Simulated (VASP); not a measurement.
## Mg6ZnCdO8: electric field gradients with r2SCAN

Crystal: Mg6ZnCdO8.

```
Mg Zn Cd O
1.0
     4.36812    0.00000    0.00000
     0.00000    4.36812    0.00000
     0.00000    0.00000    8.67630
Mg Zn Cd O
6 1 1 8
Direct
  0.00000 0.00000 0.50000
  0.50000 0.50000 0.50000
  0.00000 0.50000 0.25522
  0.00000 0.50000 0.74478
  0.50000 0.00000 0.25522
  0.50000 0.00000 0.74478
  0.00000 0.00000 0.00000
  0.50000 0.50000 0.00000
  0.00000 0.00000 0.25238
  0.00000 0.00000 0.74762
  0.50000 0.50000 0.26658
  0.50000 0.50000 0.73342
  0.00000 0.50000 0.00000
  0.00000 0.50000 0.50000
  0.50000 0.00000 0.00000
  0.50000 0.00000 0.50000
```

The cell comes from a database or a generator and needn't be the stable form of this composition.

```
Program                : VASP 6.6.1
Task                   : electric field gradients
Functional             : r2SCAN
Potentials or basis    : VASP PAW PBE potentials, release 64 (Mg, Zn, Cd, O)
Cutoff                 : 520 eV
k mesh                 : 5 × 5 × 3
Occupations            : fermi-dirac, width 0.02 eV
Spin                   : no spin polarisation
Dipole correction      : no
Further INCAR settings : LREAL = Auto; ALGO = Normal; EDIFF = 1e-08; NBANDS = 56
```

```yaml
Pressure: -5.9 GPa
Largest_force: 0.069 eV/Å
Band_gap_on_the_k_mesh: 2.23 eV, indirect (least direct gap 3.56 eV)
```

Forces on the atoms (eV/Å):
```
Mg   0.000  0.000  0.000
Mg   0.000  0.000  0.000
Mg   0.000  0.000  0.069
Mg   0.000  0.000 -0.069
Mg   0.000  0.000  0.069
Mg   0.000  0.000 -0.069
Zn   0.000  0.000  0.000
Cd   0.000  0.000  0.000
O    0.000  0.000 -0.016
O    0.000  0.000  0.016
O    0.000  0.000  0.020
O    0.000  0.000 -0.020
O    0.000  0.000  0.000
O    0.000  0.000  0.000
O    0.000  0.000  0.000
O    0.000  0.000  0.000
```

Stress tensor (GPa, compression positive):
```
-5.92  0.00  0.00
 0.00 -5.92  0.00
 0.00  0.00 -5.79
```

Levels at points of the mesh, in eV from the valence-band top:
| k point | band 39 | band 40 | band 41 | band 42 | band 43 | band 44 | band 45 | band 46 |
| --- | --- | --- | --- | --- | --- | --- | --- | --- |
| (0.00, 0.00, 0.00) | -1.95 | -1.46 | -1.33 | -1.33 | 2.23 | 5.42 | 5.97 | 6.45 |

Electric field gradients, principal values (V/Å²):
| atom | Vxx | Vyy | Vzz |
| --- | --- | --- | --- |
| 1 Mg | 0.818 | 0.818 | -1.635 |
| 2 Mg | 8.282 | 8.282 | -16.564 |
| 3 Mg | 0.482 | 0.838 | -1.321 |
| 4 Mg | 0.482 | 0.838 | -1.321 |
| 5 Mg | 0.482 | 0.838 | -1.321 |
| 6 Mg | 0.482 | 0.838 | -1.321 |
| 7 Zn | 2.024 | 2.024 | -4.049 |
| 8 Cd | -33.697 | -33.697 | 67.395 |
| 9 O | -9.121 | -9.121 | 18.242 |
| 10 O | -9.121 | -9.121 | 18.242 |
| 11 O | 0.836 | 0.836 | -1.672 |
| 12 O | 0.836 | 0.836 | -1.672 |
| 13 O | 2.264 | 24.028 | -26.292 |
| 14 O | -2.080 | -5.783 | 7.862 |
| 15 O | 2.264 | 24.028 | -26.292 |
| 16 O | -2.080 | -5.783 | 7.862 |

It took 7 min on 1 thread of Intel(R) Xeon(R) Platinum 8488C (Sapphire Rapids), with other jobs on the host, peak memory 0.32 GiB.

Caveat: the PAW data sets were made with another functional, which shifts forces and pressure a little; an odd mesh through Γ misses points on the zone boundary, where band edges often lie.
